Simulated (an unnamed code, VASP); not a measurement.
**BaO: VASP beside the unnamed code**

Wanted: the spread between two codes on one cell, functional and k mesh. The cell is taken from a series of VASP runs on this material, whose earlier steps may have relaxed, scaled or displaced it; both programs get it as it stands.

Calculated with the unnamed code; plane waves, with VASP 6.6.1 beside it; relaxation of cell and atoms at LDA.

**1. The structure**

It takes space group Fm-3m (No. 225, cubic). Conventional cell: a = 5.480 Å, b = 5.480 Å, c = 5.480 Å, α = 90.00°, β = 90.00°, γ = 90.00°. Nearest to Ba lie 6 O at 2.74 Å. Nearest to O lie 6 Ba at 2.74 Å. Farther neighbours and most contacts between anions are not listed.

Structure file:

```cif
data_structure
_symmetry_space_group_name_H-M 'Fm-3m'
_symmetry_Int_Tables_number 225
_cell_length_a 5.4802
_cell_length_b 5.4802
_cell_length_c 5.4802
_cell_angle_alpha 90.000
_cell_angle_beta 90.000
_cell_angle_gamma 90.000
_cell_volume 164.59
loop_
_atom_site_label
_atom_site_type_symbol
_atom_site_symmetry_multiplicity
_atom_site_Wyckoff_symbol
_atom_site_fract_x
_atom_site_fract_y
_atom_site_fract_z
_atom_site_occupancy
Ba1 Ba 4 a 0.00000 0.00000 0.00000 1
O1 O 4 b 0.50000 0.00000 0.00000 1
```

**2. VASP: relaxation of cell and atoms, LDA**

The relaxed volume is the usual yardstick between codes: its relative difference is about their pressure difference at one cell divided by the bulk modulus.

Lines of VASP's logs that name or quote its potential files are left out.

Contents of INCAR:

```
SYSTEM = BaO
PREC = Accurate
ENCUT = 520
EDIFF = 1E-06
NELM = 100
ISMEAR = 0
SIGMA = 0.03
LREAL = .FALSE.
ALGO = Normal
GGA = CA
NBANDS = 14
LORBIT = 11
LWAVE = .FALSE.
LCHARG = .FALSE.
KPAR = 4
IBRION = 2
NSW = 50
ISIF = 3
EDIFFG = -0.006
```

Contents of POSCAR:

```
BaO
1.0
    0.0000000000      2.7401210169      2.7401210169
    2.7401210169      0.0000000000      2.7401210169
    2.7401210169      2.7401210169      0.0000000000
Ba O
1 1
Direct
    0.0000000000      0.0000000000      0.0000000000
    0.5000000000      0.5000000000      0.5000000000
```

Contents of KPOINTS:

```
Automatic mesh
0
Gamma
6 6 6
0 0 0
```

The projector-augmented-wave data sets are Ba_sv and O (LDA family, release 64).

Run with:

```console
$ mpirun -np 4 vasp_std
```

Numbers of over 12 decimals in the logs are rounded to 6 here.

Log:

```text
[banner, memory and clock lines left out]
running    4 mpi-ranks, on    1 nodes
 distrk:  each k-point on    1 cores,    4 groups
 distr:  one band on    1 cores,    1 groups

 POSCAR found type information on POSCAR BaO
 POSCAR found :  2 types and       2 ions
 LDA part: xc-table for (Slater(with rela. corr.)+CA(PZ))
 , standard interpolation
 POSCAR, INCAR and KPOINTS ok, starting setup
 FFT: planning ... GRIDC
 FFT: planning ... GRID_SOFT
 FFT: planning ... GRID
 WAVECAR not read
 entering main loop
       N       E                     dE             d eps       ncg     rms          rms(c)
DAV:   1     0.744124686851E+02    0.74412E+02   -0.80265E+03   448   0.107E+03
DAV:   2    -0.120604865227E+02   -0.86473E+02   -0.77256E+02   638   0.205E+02
DAV:   3    -0.156485490773E+02   -0.35881E+01   -0.35676E+01   544   0.413E+01
DAV:   4    -0.156931264974E+02   -0.44577E-01   -0.44565E-01   554   0.486E+00
DAV:   5    -0.156946883467E+02   -0.15618E-02   -0.15561E-02   548   0.624E-01    0.954E+00
DAV:   6    -0.134388625298E+02    0.22558E+01   -0.90913E+00   454   0.235E+01    0.654E+00
DAV:   7    -0.131728949870E+02    0.26597E+00   -0.77255E-01   528   0.689E+00    0.230E+00
DAV:   8    -0.131115340747E+02    0.61361E-01   -0.10714E-01   502   0.311E+00    0.606E-01
DAV:   9    -0.131105444881E+02    0.98959E-03   -0.92048E-03   550   0.803E-01    0.196E-01
DAV:  10    -0.131106394051E+02   -0.94917E-04   -0.12511E-03   466   0.308E-01    0.640E-02
DAV:  11    -0.131105913856E+02    0.48020E-04   -0.18446E-04   484   0.136E-01    0.306E-02
DAV:  12    -0.131105848694E+02    0.65162E-05   -0.92270E-06   516   0.292E-02    0.149E-03
DAV:  13    -0.131105848775E+02   -0.81370E-08   -0.39860E-07   284   0.524E-03
   1 F= -.13110585E+02 E0= -.13110585E+02  d E =-.131106E+02
 curvature:   0.00 expect dE= 0.000E+00 dE for cont linesearch  0.000E+00
 trial: gam= 0.00000 g(F)=  0.230E-60 g(S)=  0.151E-06 ort = 0.000E+00 (trialstep = 0.100E+01)
 search vector abs. value=  0.151E-06
 reached required accuracy - stopping structural energy minimisation
```

From OUTCAR (step 2):

```text
ion  position               nearest neighbor table
   1  0.000  0.000  0.000-   2 2.74   2 2.74   2 2.74   2 2.74   2 2.74   2 2.74
   2  0.500  0.500  0.500-   1 2.74   1 2.74   1 2.74   1 2.74   1 2.74   1 2.74

  LATTYP: Found a face centered cubic cell.
 ALAT       =     5.4802420338

 Subroutine GETGRP returns: Found 48 space group operations
 (whereof 48 operations were pure point group operations)

The static configuration has the point symmetry O_h .

 Found     16 irreducible k-points:

   k-points           NKPTS =     16   k-points in BZ     NKDIM =     16   number of bands    NBANDS=     14

   dimension x,y,z NGX =    30 NGY =   30 NGZ =   30
   dimension x,y,z NGXF=    60 NGYF=   60 NGZF=   60

   ENCUT  =  520.0 eV  38.22 Ry    6.18 a.u.   7.21  7.21  7.21*2*pi/ulx,y,z

   NELECT =      16.0000    total number of electrons

 k-points in reciprocal lattice and weights: Automatic mesh
   0.00000000  0.00000000  0.00000000       0.005
   0.16666667  0.00000000  0.00000000       0.037
   0.33333333  0.00000000  0.00000000       0.037
   0.50000000  0.00000000  0.00000000       0.019
   0.16666667  0.16666667  0.00000000       0.028
   0.33333333  0.16666667  0.00000000       0.111
   0.50000000  0.16666667  0.00000000       0.111
  -0.33333333  0.16666667  0.00000000       0.111
  -0.16666667  0.16666667  0.00000000       0.056
[...]
-0.33333333  0.33333333  0.16666667       0.111
  -0.33333333  0.50000000  0.16666667       0.056

 average (electrostatic) potential at core
       1 -34.9483       2 -71.8631

 E-fermi :   1.9474

 k-point     1 :       0.0000    0.0000    0.0000
  band No.  band energies     occupation
    ...
      4      -8.4400      2.00000
      5      -8.4400      2.00000
      6       1.3189      2.00000
      7       1.3189      2.00000
      8       1.3189      2.00000
      9       5.2263      0.00000
     10       6.3439      0.00000
     11       6.3439      0.00000
     12       6.3439      0.00000
     13       8.7410      0.00000
    ...

 k-point     2 :       0.1667    0.0000    0.0000
  band No.  band energies     occupation
    ...
      4      -8.4741      2.00000
      5      -8.4741      2.00000
      6       0.7404      2.00000
      7       0.9596      2.00000
      8       0.9596      2.00000
      9       6.0543      0.00000
     10       6.4550      0.00000
     11       6.8771      0.00000
     12       6.8771      0.00000
     13       9.4673      0.00000
    ...

 k-point     3 :       0.3333    0.0000    0.0000
  band No.  band energies     occupation
    ...
      4      -8.5396      2.00000
      5      -8.5396      2.00000
      6      -0.0987      2.00000
      7       0.3591      2.00000
      8       0.3591      2.00000
      9       6.2852      0.00000
     10       8.1702      0.00000
     11       8.1702      0.00000
     12       8.6701      0.00000
     13      11.0819      0.00000
    ...

  Total        0.0014459      0.0014459      0.0014459     -0.0000000     -0.0000000      0.0000000
  in kB        0.0563013      0.0563013      0.0563013     -0.0000000     -0.0000000      0.0000000
  external PRESSURE =       0.0563013 kB  Pullay stress =       0.0000000 kB

  energy-cutoff  :      520.00
  volume of cell :       41.15
      direct lattice vectors                 reciprocal lattice vectors
     0.000000000  2.740121017  2.740121017    -0.182473693  0.182473693  0.182473693
     2.740121017  0.000000000  2.740121017     0.182473693 -0.182473693  0.182473693
     2.740121017  2.740121017  0.000000000     0.182473693  0.182473693 -0.182473693

 POSITION                                       TOTAL-FORCE (eV/Angst)
 -----------------------------------------------------------------------------------
      0.00000      0.00000      0.00000         0.000000      0.000000     -0.000000
      2.74012      2.74012      2.74012        -0.000000     -0.000000      0.000000
 -----------------------------------------------------------------------------------
    total drift:                                0.000000      0.000000      0.000000

  FREE ENERGIE OF THE ION-ELECTRON SYSTEM (eV)
  ---------------------------------------------------
  free  energy   TOTEN  =       -13.1105848775 eV

  energy  without entropy=      -13.1105848775  energy(sigma->0) =      -13.11058488

 reached required accuracy - stopping structural energy minimisation

 total charge
# of ion       s       p       d       tot
------------------------------------------
    1        2.018   5.615   0.362   7.995
    2        1.549   3.369   0.000   4.918
--------------------------------------------------
tot          3.567   8.984   0.362  12.913

[... 3 further parts left out ...]
```

CONTCAR:

```
BaO
   1.00000000000000
     0.0000000000000000    2.7401210168999999    2.7401210168999999
     2.7401210168999999    0.0000000000000000    2.7401210168999999
     2.7401210168999999    2.7401210168999999    0.0000000000000000
  Ba              O
     1     1
Direct
     0.0000000000000000    0.0000000000000000    0.0000000000000000
     0.5000000000000000    0.5000000000000000    0.5000000000000000
```

Harder data sets than Ba_sv exist (the GW ones), and pressures, volumes and forces can shift noticeably with them.

**3. The unnamed code: relaxation of cell and atoms, LDA**

The unnamed code runs on its default PAW (the set named soft_2) files.

The same cell, functional (in two slightly different forms), mesh and smearing now go to the unnamed code, which takes its cutoff from its data sets.

Contents of input.yaml:

```yaml
crystal:
  lattice:
    - [0.0, 2.7401210169, 2.7401210169]
    - [2.7401210169, 0.0, 2.7401210169]
    - [2.7401210169, 2.7401210169, 0.0]
  atoms:
    - { symbol: Ba, position: [0.0, 0.0, 0.0] }
    - { symbol: O, position: [0.5, 0.5, 0.5] }
hamiltonian:
  xc: lda
  pseudopotentials: { kind: paw }
kpoints:
  mp_grid: { grid: [6, 6, 6] }
scf:
  occupations: { method: gaussian, width: 0.03 }
relax:
  f_tol: 0.01
  max_steps: 60
  cell: { stress_tol: 0.05 }
output:
  forces: true
  stress: true
```

Run with:

```console
$ dft run input.yaml --threads 4 --pin off --max-ram 9216MiB --backend cpu --events-out ev --progress --plain --runs-dir out
```

Log:

```text
Engine: dft, aarch64-unknown-linux-gnu
Pseudopotentials: kind: paw
Pseudopotential: Ba, paw, valence charge 10, recommended cutoff 420 eV (normal), Ba.paw
Pseudopotential: O, paw, valence charge 6, recommended cutoff 420 eV (normal), O.paw
Functional definition: SPW92
  exchange = slater_x
  correlation = pw_c
Crystal: 2 atoms, lattice volume = 41.147 Å³
Basis set: ecut = 420 eV, 821 PW (Γ)
Bands: 12, of which v1, the nominal top of the filled ones, is band 8 counted from 1 (7 counted from 0)
Symmetry: 48 space group operations
Space group: Fm-3m (ITA 225), of the structure as read, at distance tolerance 3.5e-5 Å
k-points: 16 of 216
Non-local potential: Ba, projectors of the file, l = 0: 3, l = 1: 2, l = 2: 2, l = 3: 2
Non-local potential: O, projectors of the file, l = 0: 2, l = 1: 2, l = 2: 1
PAW form: soft (Blöchl's): semilocal exchange-correlation on the pseudo side does not see the compensation charge
PAW frozen core: Ba, regenerated for the run's functional, and the local potential with it (the file was generated under x = pbe(κ = 0.804, μ = 0.219515), c = pbe(β = 0.066725))
PAW frozen core: O, regenerated for the run's functional, and the local potential with it (the file was generated under x = pbe(κ = 0.804, μ = 0.219515), c = pbe(β = 0.066725))
PAW one-centre angular grid: Ba, 194 points (default); XC on 64 Gauss nodes
PAW one-centre angular grid: O, 110 points (default); XC on 64 Gauss nodes
Initial density: superposition of atomic densities (neutral atoms: chi_scale 0, normalization atom), corrected by the library's trained network
Initial wavefunctions: pseudopotential atomic-orbital guess
Functional: x = slater, c = lda
SCF iter   1: F=—  HF=-6337.615818 eV  |F-HF|=—  |Δ(HF+E_count)|=         —  Δρ=1.45e-2  dr2=9.48e-2  ethr=1.77e-3  ⟨swp⟩=8.6  Hψ=1588  notcnv=0
preconditioner: auto → none  [insulator: Δε(μ)=1.536 eV  Ē_g=13.128 eV  σ=0.030 eV  W_gap=1.00  n_scr=14 (ndim 8)  ℏωp=21.7 eV  f_vac=0.000  D(μ)=0.00/eV (n_scr^D=0)  ε∞_Penn≈3.7]
SCF iter   2: F=—  HF=-6337.595449 eV  |F-HF|=—  |Δ(HF+E_count)|=   2.04e-2  Δρ=2.98e-3  dr2=4.17e-3  ethr=5.92e-4  ⟨swp⟩=2.5  Hψ=414  notcnv=0
SCF iter   3: F=—  HF=-6337.594692 eV  |F-HF|=—  |Δ(HF+E_count)|=   7.58e-4  Δρ=8.07e-4  dr2=1.04e-4  ethr=2.61e-5  ⟨swp⟩=2.0  Hψ=269  notcnv=0
SCF iter   4: F=—  HF=-6337.594663 eV  |F-HF|=—  |Δ(HF+E_count)|=   2.91e-5  Δρ=1.80e-4  dr2=1.19e-5  ethr=6.49e-7  ⟨swp⟩=2.0  Hψ=245  notcnv=0
SCF iter   5: F=—  HF=-6337.594659 eV  |F-HF|=—  |Δ(HF+E_count)|=   3.33e-6  Δρ=1.00e-5  dr2=2.60e-8  ethr=7.41e-8  ⟨swp⟩=2.0  Hψ=244  notcnv=0
SCF iter   6: F=-6337.594659 eV  HF=-6337.594659 eV  |F-HF|=1.29e-8  |Δ(HF+E_count)|=   9.54e-9  Δρ=5.98e-6  dr2=1.45e-8  ethr=1.62e-10  ⟨swp⟩=2.5  Hψ=723  notcnv=0
SCF 1 converged in 6 iterations: F = -6337.594659 eV  dr2 = 1.45e-8
  greatest PAW one-centre occupation: 0.956 electrons in one spin orbital (limit 2), on the Ba atom at site 0 (counted from 0), in its partial waves of l = 0
relax step   1: F+E_penalty+E_count = -6337.59465940 eV  Δ(F+E_penalty+E_count) = +0.000e0 eV  max|allowed force component| = 7.514e-29 eV/Å  Δτ_max = 0.0000 Å  P = -2.065 GPa  Ω = 41.147 Å³  (6 SCF iters, dr2 threshold 1.00e-7 eV, accepted)
[...]
relax step   2: F+E_penalty+E_count = -6337.57721438 eV  Δ(F+E_penalty+E_count) = +1.745e-2 eV  max|allowed force component| = 8.037e-30 eV/Å  Δτ_max = 0.0000 Å  P = +5.221 GPa  Ω = 38.102 Å³  energy of the carried Pulay correction = +7.987e-3 eV  (6 SCF iters, dr2 threshold 2.00e-7 eV, rejected (line search))
[...]
relax step   3: F+E_penalty+E_count = -6337.60346535 eV  Δ(F+E_penalty+E_count) = -8.806e-3 eV  max|allowed force component| = 7.494e-30 eV/Å  Δτ_max = 0.0000 Å  P = -0.177 GPa  Ω = 40.236 Å³  energy of the carried Pulay correction = +2.328e-3 eV  (6 SCF iters, accepted)
[...]
relax step   4: F+E_penalty+E_count = -6337.60372514 eV  Δ(F+E_penalty+E_count) = -2.598e-4 eV  max|allowed force component| = 5.174e-29 eV/Å  Δτ_max = 0.0000 Å  P = +0.007 GPa  Ω = 40.153 Å³  energy of the carried Pulay correction = +2.543e-3 eV  (6 SCF iters, dr2 threshold 7.83e-8 eV, accepted)
[...]
relax step   5: F+E_penalty+E_count = -6337.60152751 eV  Δ(F+E_penalty+E_count) = +2.198e-3 eV  max|allowed force component| = 3.681e-29 eV/Å  Δτ_max = 0.0000 Å  P = -0.087 GPa  Ω = 40.153 Å³  stress off target by 8.70e-2 GPa  SCF on the basis re-selected at this cell (its energy is not comparable with the rows above)  (6 SCF iters)
[...]
relax step   6: F+E_penalty+E_count = -6337.60163641 eV  Δ(F+E_penalty+E_count) = -1.089e-4 eV  max|allowed force component| = 8.809e-30 eV/Å  Δτ_max = 0.0000 Å  P = -0.003 GPa  Ω = 40.114 Å³  energy of the carried Pulay correction = +9.812e-5 eV  (7 SCF iters, dr2 threshold 1.89e-8 eV, accepted)
[...]
relax step   7: F+E_penalty+E_count = -6337.60163641 eV  Δ(F+E_penalty+E_count) = +1.182e-11 eV  max|allowed force component| = 4.602e-30 eV/Å  Δτ_max = 0.0000 Å  P = -0.005 GPa  Ω = 40.114 Å³  stress off target by 4.91e-3 GPa  SCF on the basis re-selected at this cell (its energy is not comparable with the rows above)  (8 SCF iters)
basis re-selected at this cell: Δ(F+E_penalty+E_count) = +1.182e-11 eV, ΔP = -0.002 GPa vs the last step (what re-selecting the basis moved, of the pressure what is left beyond the Pulay correction that the steps carried, after the strain that the cell walked since its last selection, with what the two solves' SCF thresholds leave and, on support functions, any second-order correction that the steps lacked; it is no  [...]
SCF converged after 8 iterations
Free energy (F): -6337.601636 eV
Harris-Foulkes:  -6337.601636 eV  (|F-HF|=1.64e-11)
Internal energy: -6337.601636 eV  (E = F + TS)
E sigma→0 (E₀):  -6337.601636 eV
Fermi energy:    9.857581 eV
--- Per-component energies (eV) ---
  E_band       = -8.008254
  E_kinetic    = 345.207333
  E_local      = -539.234568  (includes V_loc(G=0)·N_el)
  E_nonlocal   = 110.215163
  E_hartree    = 191.387945
  E_xc         = -241.652183
  E_vxc        = -232.006619  (∫ρ·V_xc dr)
  E_paw        = -5204.479116  (= ΣΔE_a)
  E_vpaw       = -74.967968  (= ΣTr[D̂ρ^β])
  E_aug_tail   = 0.002454  (compensation charges beyond the density's cutoff)
  E_ewald      = -999.428103
  E_core_change = 0.379437  (= ΣΔE_core)
  E_smearing   = -0.000000  (= −TS)
  E_closure    = 0.000000  (closes the sum)
  Σ components = -6337.601636   (vs F -6337.601636, Δ=0.00e0)
--- Forces (eV/Å), atoms counted from 1 ---
  atom   1  Ba     0.00000000    -0.00000000     0.00000000
  atom   2  O      0.00000000     0.00000000    -0.00000000
  max |Σ_I F_I| component: 9.73e-30 eV/Å
--- Stress (GPa, compression-positive) ---
       -0.004910      -0.000000      -0.000000
       -0.000000      -0.004910      -0.000000
       -0.000000      -0.000000      -0.004910
  P = ⅓ Tr σ = -0.0049 GPa (-0.049 kbar)
--- Relaxed structure (5 steps of the walk, 4 accepted, 2 SCFs on fresh bases) ---
  F+E_penalty+E_count = -6337.60163641 eV   max|allowed force component| = 4.602e-30 eV/Å   (the final SCF, on the basis selected at the relaxed cell)
  cell:  # Å, volume = 40.1143 Å³
    - [0, 2.717000, 2.717000]
    - [2.717000, 0, 2.717000]
    - [2.717000, 2.717000, 0]
  atoms:
    - { symbol: Ba, position: [0, 0, 0] }
    - { symbol: O, position: [0.5, 0.5, 0.5] }
```

The job ended after 1.9 s (4 threads of Arm Neoverse V1, shared host; peak memory 0.29 GiB; 5.3 s of CPU time).

**4. Comparison**

Known differences besides the potentials themselves: the two LDA forms differ slightly; both relaxations stop at a tolerance, which leaves soft axes loose, and VASP keeps its plane-wave basis; the cutoff is 420 eV in the unnamed code and 520 eV in VASP; VASP's log shows a relativistic correction to its local exchange, the unnamed code's none; the unnamed code adds a Pulay correction to the stress that steers its cell, VASP none. Total energies have different zeros and are not compared.

The two programs side by side:

| quantity | unnamed code | VASP | difference |
| --- | --- | --- | --- |
| volume (Å³) | 40.11 | 41.15 | -2.51 % |
| edge a after relaxation, in the typed setting (Å) | 3.842 | 3.875 | -0.84 % |

The walks stopped with 0.00 GPa left in the unnamed code and 0.01 GPa in VASP; each walk ends within a tolerance, so the volume difference is uncertain by about these residues over the bulk modulus, most in soft cells.

A further unnamed-code single point at VASP's end cell gives -2.06 GPa where VASP has 0.01 GPa.

**5. Outcome**

* difference in volume (relaxation of cell and atoms, LDA): -2.5 %

**Reading.** The difference in volume is -2.5 % (relaxation of cell and atoms, LDA), beyond the 1.2 % picked in this series as the mark of a large difference, as far as the stopping tolerances let one tell. A pressure difference of -2.07 GPa at VASP's end cell goes with -2.5 % of volume. How closely two codes agree says nothing of how well the functional describes the real material.

[Lines on the potential files, build, host, timing and source positions are cut from VASP's logs without a mark.]

[Logs are printed without paths, hosts, clocks, repeated set-up lines and the standing remarks that a program may print on its own settings, such as how far it seeks lower states.]

[Hosts, paths, dates, database ids (printed as entryN), source tags and the programs' standing remarks are cut or masked in the printed files.]
